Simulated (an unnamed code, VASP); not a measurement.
# CsPbCl3 in two plane-wave programs, part 2 of 2

One calculation is typed for both programs; each brings its own data sets. How far apart do they land? The cell is taken from a series of runs on this material, whose earlier steps may have relaxed, scaled, displaced or heated it; both programs get it as it stands.

VASP 6.6.1 and the unnamed code.

So far. Step 2 (VASP: relaxation of cell and atoms, LDA, spin-orbit …): The gap is read on the k-mesh alone, so it is an upper bound where the band edges lie off the mesh. VASP adds spin-orbit coupling inside the spheres on scalar-relativistic partial waves, which describe the 6p1/2 states imperfectly, so such gaps can be off by a tenth of an eV or more.

### 3. The unnamed code: relaxation of cell and atoms, LDA, spin-orbit coupling

Level of this step: the unnamed code beside VASP: Kohn-Sham DFT, plane waves, LDA, spin-orbit coupling (unnamed code).

The unnamed code runs on its fully relativistic PAW (standard-fr) files.

The same cell, functional (in two slightly different forms), mesh and smearing now go to the unnamed code, which takes its cutoff from its data sets.

The input, input.yaml:

```yaml
crystal:
  lattice:
    - [5.605, 0.0, 0.0]
    - [0.0, 5.605, 0.0]
    - [0.0, 0.0, 5.605]
  atoms:
    - { symbol: Cs, position: [0.0, 0.0, 0.0] }
    - { symbol: Pb, position: [0.5, 0.5, 0.5] }
    - { symbol: Cl, position: [0.5, 0.5, 0.0] }
    - { symbol: Cl, position: [0.0, 0.5, 0.5] }
    - { symbol: Cl, position: [0.5, 0.0, 0.5] }
kpoints:
  mp_grid: { grid: [4, 4, 4] }
hamiltonian:
  xc: lda
  pseudopotentials: { kind: paw_fr }
scf:
  occupations: { method: gaussian, width: 0.02 }
output:
  forces: true
  stress: true
  eigenvalues: true
magnetization:
  noncollinear: true
  spin_orbit: true
relax:
  adjacent_minimum: "off"
  f_tol: 0.005
  max_steps: 60
  cell: { stress_tol: 0.03 }
```

Launch:

```sh
dft run input.yaml --threads 8 --pin off --max-ram 16384MiB --backend cpu --events-out ev --progress --plain --runs-dir out
```

Numbers of over 12 decimals in the logs are rounded to 6 here.

The program printed:

```text
Engine: dft, x86_64-unknown-linux-gnu
Pseudopotentials: kind: paw_fr
Pseudopotential: Cs, paw_fr, valence charge 9, recommended cutoff 420 eV (normal), Cs.paw#standard-fr
Pseudopotential: Pb, paw_fr, valence charge 14, recommended cutoff 420 eV (normal), Pb.paw#standard-fr
Pseudopotential: Cl, paw_fr, valence charge 7, recommended cutoff 420 eV (normal), Cl.paw#standard-fr
Functional definition: SPW92
  exchange = slater_x
  correlation = pw_c
non-collinear run that drives no moment, with spin-orbit: no starting moment large enough to seed its density (crystal.atoms[].spin), no starting occupations that ask for one, no magnetisation constraint and no magnetic field, so the semilocal B_xc is pinned to zero
Crystal: 5 atoms, lattice volume = 176.087 Å³
Basis set: ecut = 420 eV, 3407 PW (Γ)
Bands: 54, of which v1, the nominal top of the filled ones, is band 44 counted from 1 (43 counted from 0)
Symmetry: 48 space group operations + 48 with time reversal
Magnetic group: BNS 221.93 (UNI 1595), of the structure as read, at distance tolerance 5.6e-5 Å
k-points: 10 of 64
Projection manifold: j_resolved (fully-relativistic pseudo-atomic orbitals)
Non-local potential: Cs, projectors of the file, l = 0: 3, l = 1: 4, l = 2: 4, l = 3: 4
Non-local potential: Pb, projectors of the file, l = 0: 2, l = 1: 4, l = 2: 4, l = 3: 4
Non-local potential: Cl, projectors of the file, l = 0: 2, l = 1: 4, l = 2: 4
PAW form: soft (Blöchl's): semilocal exchange-correlation on the pseudo side does not see the compensation charge
PAW frozen core: Cs, regenerated for the run's functional, and the local potential with it (the file was generated under x = pbe(κ = 0.804, μ = 0.219515), c = pbe(β = 0.066725))
PAW frozen core: Pb, regenerated for the run's functional, and the local potential with it (the file was generated under x = pbe(κ = 0.804, μ = 0.219515), c = pbe(β = 0.066725))
PAW frozen core: Cl, regenerated for the run's functional, and the local potential with it (the file was generated under x = pbe(κ = 0.804, μ = 0.219515), c = pbe(β = 0.066725))
PAW one-centre angular grid: Cs, 194 points (default); XC on 64 Gauss nodes
PAW one-centre angular grid: Pb, 590 points (default); XC on 64 Gauss nodes
PAW one-centre angular grid: Cl, 110 points (default); XC on 64 Gauss nodes
Initial density: superposition of atomic densities (chi_scale 0.1, normalization cell, long waves kept (reshape's long-wave potential 0.01 eV rms))
Initial wavefunctions: pseudopotential atomic-orbital guess
Functional: x = slater, c = lda
SCF iter   1: F=—  HF=-20288.697317 eV  |F-HF|=—  |Δ(HF+E_count)|=         —  Δρ=2.36e-2  dr2=2.43e0  dr2_m=0.00e0 (ungated)  ethr=3.10e-3  |M|=0.00e0 ∫|m|=0.00e0 μB  |m|>n=0.0e0 m-floor=0.0e0 τ_xc=0.0e0  β_m=0.30  ⟨swp⟩=11.5  Hψ=1595  notcnv=0
preconditioner: auto → Resta (q_TF=auto, 2.165 Å⁻¹)  ε∞=3.1  [insulator: Δε(μ)=0.335 eV  Ē_g=12.431 eV  σ=0.020 eV  W_gap=1.00  n_scr=26 (ndim 8)  ℏωp=18.1 eV  f_vac=0.014  D(μ)=0.00/eV (n_scr^D=0)  ε∞_Penn≈3.1]
spin=Noncollinear: Resta preconditioning applied to the charge; magnetization (m_x, m_y, m_z) channels mix plain (no charge-response kernel on spin).
SCF iter   2: F=—  HF=-20288.106782 eV  |F-HF|=—  |Δ(HF+E_count)|=   5.91e-1  Δρ=1.54e-2  dr2=1.27e0  dr2_m=0.00e0 (ungated)  ethr=3.10e-3  |M|=0.00e0 ∫|m|=0.00e0 μB  |m|>n=0.0e0 m-floor=0.0e0 τ_xc=0.0e0  β_m=0.64  ⟨swp⟩=2.7  Hψ=358  notcnv=0  defer=38
SCF iter   3: F=—  HF=-20287.469172 eV  |F-HF|=—  |Δ(HF+E_count)|=   6.38e-1  Δρ=3.65e-3  dr2=5.80e-2  dr2_m=0.00e0 (ungated)  ethr=2.89e-3  |M|=0.00e0 ∫|m|=0.00e0 μB  |m|>n=0.0e0 m-floor=0.0e0 τ_xc=0.0e0  β_m=0.72  ⟨swp⟩=3.7  Hψ=666  notcnv=0  defer=40
SCF iter   4: F=—  HF=-20287.443487 eV  |F-HF|=—  |Δ(HF+E_count)|=   2.57e-2  Δρ=1.39e-3  dr2=5.79e-3  dr2_m=0.00e0 (ungated)  ethr=1.32e-4  |M|=0.00e0 ∫|m|=0.00e0 μB  |m|>n=0.0e0 m-floor=0.0e0 τ_xc=0.0e0  β_m=0.86  ⟨swp⟩=3.5  Hψ=468  notcnv=0  defer=46
SCF iter   5: F=—  HF=-20287.442227 eV  |F-HF|=—  |Δ(HF+E_count)|=   1.26e-3  Δρ=2.24e-4  dr2=1.08e-4  dr2_m=0.00e0 (ungated)  ethr=1.32e-5  |M|=0.00e0 ∫|m|=0.00e0 μB  |m|>n=0.0e0 m-floor=0.0e0 τ_xc=0.0e0  β_m=0.93  ⟨swp⟩=2.8  Hψ=548  notcnv=0  defer=46
SCF iter   6: F=—  HF=-20287.442276 eV  |F-HF|=—  |Δ(HF+E_count)|=   4.81e-5  Δρ=4.57e-5  dr2=4.27e-6  dr2_m=0.00e0 (ungated)  ethr=2.47e-7  |M|=0.00e0 ∫|m|=0.00e0 μB  |m|>n=0.0e0 m-floor=0.0e0 τ_xc=0.0e0  β_m=0.95  ⟨swp⟩=2.0  Hψ=349  notcnv=0  defer=46
SCF iter   7: F=—  HF=-20287.442208 eV  |F-HF|=—  |Δ(HF+E_count)|=   6.76e-5  Δρ=1.20e-5  dr2=1.83e-7  dr2_m=0.00e0 (ungated)  ethr=9.72e-9  |M|=0.00e0 ∫|m|=0.00e0 μB  |m|>n=0.0e0 m-floor=0.0e0 τ_xc=0.0e0  β_m=0.90  ⟨swp⟩=2.1  Hψ=467  notcnv=0  defer=46
[...]
SCF iter   1: F=—  HF=-20287.473682 eV  |F-HF|=—  |Δ(HF+E_count)|=         —  Δρ=3.16e-5  dr2=4.02e-6  dr2_m=0.00e0 (ungated)  ethr=2.39e-8  |M|=0.00e0 ∫|m|=0.00e0 μB  |m|>n=0.0e0 m-floor=0.0e0 τ_xc=0.0e0  β_m=0.30  ⟨swp⟩=3.1  Hψ=1202  notcnv=0
preconditioner: auto → Resta (q_TF=auto, 2.182 Å⁻¹)  ε∞=3.0  [insulator: Δε(μ)=0.300 eV  Ē_g=13.026 eV  σ=0.020 eV  W_gap=1.00  n_scr=26 (ndim 8)  ℏωp=18.6 eV  f_vac=0.044  D(μ)=0.00/eV (n_scr^D=0)  ε∞_Penn≈3.0]
[...]
SCF iter   5: F=-20287.473617 eV  HF=-20287.473617 eV  |F-HF|=1.35e-10  |Δ(HF+E_count)|=  5.97e-10  Δρ=3.64e-7  dr2=3.45e-10  dr2_m=0.00e0 (ungated)  ethr=8.76e-12  |M|=0.00e0 ∫|m|=0.00e0 μB  |m|>n=0.0e0 m-floor=0.0e0 τ_xc=0.0e0  ⟨swp⟩=7.5  Hψ=1220  notcnv=0
SCF 4 converged in 5 iterations: F = -20287.473617 eV  dr2 = 3.45e-10
relax step   4: F+E_penalty+E_count = -20287.47361741 eV  Δ(F+E_penalty+E_count) = -1.905e-5 eV  max|allowed force component| = 1.661e-29 eV/Å  Δτ_max = 0.0000 Å  P = -0.001 GPa  Ω = 168.227 Å³  energy of the carried Pulay correction = +2.691e-4 eV  (5 SCF iters, dr2 threshold 3.85e-9 eV, accepted)
Projection manifold: j_resolved (fully-relativistic pseudo-atomic orbitals)
Initial wavefunctions: pseudopotential atomic-orbital guess (no wavefunctions were taken with the density)
iter 1 solved again at ethr=7.70e-8 eV; its pass at ethr=3.10e-3 eV (dr2=3.39e-5 eV) is discarded
SCF iter   1: F=—  HF=-20287.473442 eV  |F-HF|=—  |Δ(HF+E_count)|=         —  Δρ=3.19e-5  dr2=2.98e-7  dr2_m=0.00e0 (ungated)  ethr=7.70e-8  |M|=0.00e0 ∫|m|=0.00e0 μB  |m|>n=0.0e0 m-floor=0.0e0 τ_xc=0.0e0  β_m=0.30  ⟨swp⟩=4.5  Hψ=2561  notcnv=0  defer=2
preconditioner: auto → Resta (q_TF=auto, 2.182 Å⁻¹)  ε∞=3.0  [insulator: Δε(μ)=0.300 eV  Ē_g=13.026 eV  σ=0.020 eV  W_gap=1.00  n_scr=26 (ndim 8)  ℏωp=18.6 eV  f_vac=0.043  D(μ)=0.00/eV (n_scr^D=0)  ε∞_Penn≈3.0]
spin=Noncollinear: Resta preconditioning applied to the charge; magnetization (m_x, m_y, m_z) channels mix plain (no charge-response kernel on spin).
SCF iter   2: F=—  HF=-20287.473368 eV  |F-HF|=—  |Δ(HF+E_count)|=   7.40e-5  Δρ=2.21e-5  dr2=1.31e-7  dr2_m=0.00e0 (ungated)  ethr=6.78e-10  |M|=0.00e0 ∫|m|=0.00e0 μB  |m|>n=0.0e0 m-floor=0.0e0 τ_xc=0.0e0  β_m=0.58  ⟨swp⟩=2.2  Hψ=445  notcnv=0
SCF iter   3: F=—  HF=-20287.473368 eV  |F-HF|=—  |Δ(HF+E_count)|=   1.33e-8  Δρ=2.63e-6  dr2=2.33e-9  dr2_m=0.00e0 (ungated)  ethr=2.98e-10  |M|=0.00e0 ∫|m|=0.00e0 μB  |m|>n=0.0e0 m-floor=0.0e0 τ_xc=0.0e0  β_m=0.70  ⟨swp⟩=2.0  Hψ=429  notcnv=0
SCF iter   4: F=-20287.473368 eV  HF=-20287.473368 eV  |F-HF|=7.28e-12  |Δ(HF+E_count)|=  1.16e-10  Δρ=1.04e-7  dr2=1.27e-11  dr2_m=0.00e0 (ungated)  ethr=1.00e-12  |M|=0.00e0 ∫|m|=0.00e0 μB  |m|>n=0.0e0 m-floor=0.0e0 τ_xc=0.0e0  ⟨swp⟩=7.3  Hψ=1774  notcnv=0
SCF 5 converged in 4 iterations: F = -20287.473368 eV  dr2 = 1.27e-11
relax step   5: F+E_penalty+E_count = -20287.47336835 eV  Δ(F+E_penalty+E_count) = +2.491e-4 eV  max|allowed force component| = 1.133e-29 eV/Å  Δτ_max = 0.0000 Å  P = -0.002 GPa  Ω = 168.227 Å³  stress off target by 1.87e-3 GPa  SCF on the basis re-selected at this cell (its energy is not comparable with the rows above)  (4 SCF iters)
basis re-selected at this cell: Δ(F+E_penalty+E_count) = +2.491e-4 eV, ΔP = -0.001 GPa vs the last step (what re-selecting the basis moved, of the pressure what is left beyond the Pulay correction that the steps carried, after the strain that the cell walked since its last selection, with what the two solves' SCF thresholds leave and, on support functions, any second-order correction that the steps lacked; it is no m [...]
SCF converged after 4 iterations
Magnetization: |M| = 0.0000 μB,  M = (+0.0000, +0.0000, +0.0000) μB
Absolute magnetization: 0.0000 μB (∫|m|)
  site 0: m = (+0.0000, +0.0000, +0.0000) μB, |m| = 0.0000 μB  (R = 1.61 Å)
  site 1: m = (+0.0000, +0.0000, +0.0000) μB, |m| = 0.0000 μB  (R = 1.14 Å)
  site 2: m = (+0.0000, +0.0000, +0.0000) μB, |m| = 0.0000 μB  (R = 1.14 Å)
  site 3: m = (+0.0000, +0.0000, +0.0000) μB, |m| = 0.0000 μB  (R = 1.14 Å)
  site 4: m = (+0.0000, +0.0000, +0.0000) μB, |m| = 0.0000 μB  (R = 1.14 Å)
Free energy (F): -20287.473368 eV
Harris-Foulkes:  -20287.473368 eV  (|F-HF|=7.28e-12)
Internal energy: -20287.473368 eV  (E = F + TS)
E sigma→0 (E₀):  -20287.473368 eV
Fermi energy:    4.663996 eV
--- Per-component energies (eV) ---
  E_band       = -227.835348
  E_kinetic    = 914.492243
  E_local      = -2622.325178  (includes V_loc(G=0)·N_el)
  E_nonlocal   = 478.171602
  E_hartree    = 988.473801
  E_xc         = -710.752633
  E_vxc        = -625.688746  (∫ρ·V_xc dr)
  E_paw        = -16919.628060  (= ΣΔE_a)
  E_vpaw       = -349.433249  (= ΣTr[D̂ρ^β])
  E_aug_tail   = 0.000342  (compensation charges beyond the density's cutoff)
  E_ewald      = -2416.703238
  E_core_change = 0.797754  (= ΣΔE_core)
  E_smearing   = -0.000000  (= −TS)
  E_closure    = 0.000000  (closes the sum)
  Σ components = -20287.473368   (vs F -20287.473368, Δ=0.00e0)
--- Forces (eV/Å), atoms counted from 1 ---
  atom   1  Cs     0.00000000     0.00000000    -0.00000000
  atom   2  Pb     0.00000000    -0.00000000    -0.00000000
  atom   3  Cl     0.00000000    -0.00000000    -0.00000000
  atom   4  Cl     0.00000000    -0.00000000    -0.00000000
  atom   5  Cl     0.00000000    -0.00000000    -0.00000000
  max |Σ_I F_I| component: 1.81e-29 eV/Å
--- Stress (GPa, compression-positive) ---
       -0.001868      -0.000000      -0.000000
       -0.000000      -0.001868       0.000000
       -0.000000       0.000000      -0.001868
  P = ⅓ Tr σ = -0.0019 GPa (-0.019 kbar)
--- Band table (eV; the first three rows and the last of 10) ---
  k-point 0: bands = [... 40 lower, 1.7009, 1.7009, 1.7009, 1.7009, 7.2228, 7.2228, 8.1734, 8.1734, ... 6 higher]
  k-point 1: bands = [... 40 lower, 1.6283, 1.6283, 1.7873, 1.7873, 7.7954, 7.7954, 8.3433, 8.3433, ... 6 higher]
  k-point 2: bands = [... 40 lower, 1.5364, 1.5364, 2.6567, 2.6567, 6.8899, 6.8899, 8.6051, 8.6051, ... 6 higher]
  k-point 9: bands = [... 40 lower, 2.0136, 2.0136, 4.5140, 4.5140, 4.8140, 4.8140, 6.4391, 6.4391, ... 6 higher]
--- Relaxed structure (4 steps of the walk, 4 accepted, 1 SCFs on fresh bases) ---
  F+E_penalty+E_count = -20287.47336835 eV   max|allowed force component| = 1.133e-29 eV/Å   (the final SCF, on the basis selected at the relaxed cell)
  cell:  # Å, volume = 168.2274 Å³
    - [5.520337, 0, 0]
    - [0, 5.520337, 0.0]
    - [0.0, 0.0, 5.520337]
  atoms:
    - { symbol: Cs, position: [0, 0, 0] }
    - { symbol: Pb, position: [0.5, 0.5, 0.5] }
    - { symbol: Cl, position: [0.5, 0.5, 0] }
    - { symbol: Cl, position: [0, 0.5, 0.5] }
    - { symbol: Cl, position: [0.5, 0, 0.5] }
```

Elapsed: 39 s, on 8 threads of Intel Xeon at 2.70GHz, shared host; peak memory 1.5 GiB.

In the SCF lines HF is the Harris–Foulkes energy and dr2 the Hartree energy of the density residual, in eV; the loop may stop once dr2 is under the threshold and the program's other checks hold. Hψ counts applications of the Hamiltonian.

### 4. Comparison

Known differences besides the potentials themselves: spin-orbit coupling enters by fully relativistic files in the unnamed code and inside the spheres in VASP; the two LDA forms differ slightly; the cutoff is 420 eV in the unnamed code and 600 eV in VASP; VASP's log shows a relativistic correction to its local exchange, the unnamed code's none; the unnamed code adds a Pulay correction to the stress that steers its cell, VASP none. Total energies have different zeros and are not compared.

Both answers:

| quantity | unnamed code | VASP | difference |
| --- | --- | --- | --- |
| volume (Å³) | 168.23 | 168.78 | -0.33 % |
| edge a after relaxation, in the typed setting (Å) | 5.520 | 5.526 | -0.11 % |

### 5. Summary of results

| Quantity | Value |
| --- | --- |
| difference in volume (relaxation of cell and atoms, LDA, spin-orbit coupling) | -0.33 % |

The difference in volume is -0.33 % (relaxation of cell and atoms, LDA, spin-orbit coupling), within the 1.2 % picked in this series as the mark of a large difference, as far as the stopping tolerances let one tell. Such differences can come from data sets, numerical settings and the points named under the comparisons, not from the functional's error against experiment.

[Lines on the potential files, build, host, timing and source positions are cut from VASP's logs without a mark.]

[Logs are printed without paths, hosts, clocks, repeated set-up lines and the standing remarks that a program may print on its own settings, such as how far it seeks lower states.]

[Hosts, paths, dates, database ids (printed as entryN), source tags and the programs' standing remarks are cut or masked in the printed files.]

[VASP runs that did not converge can be left out without a line of their own.]
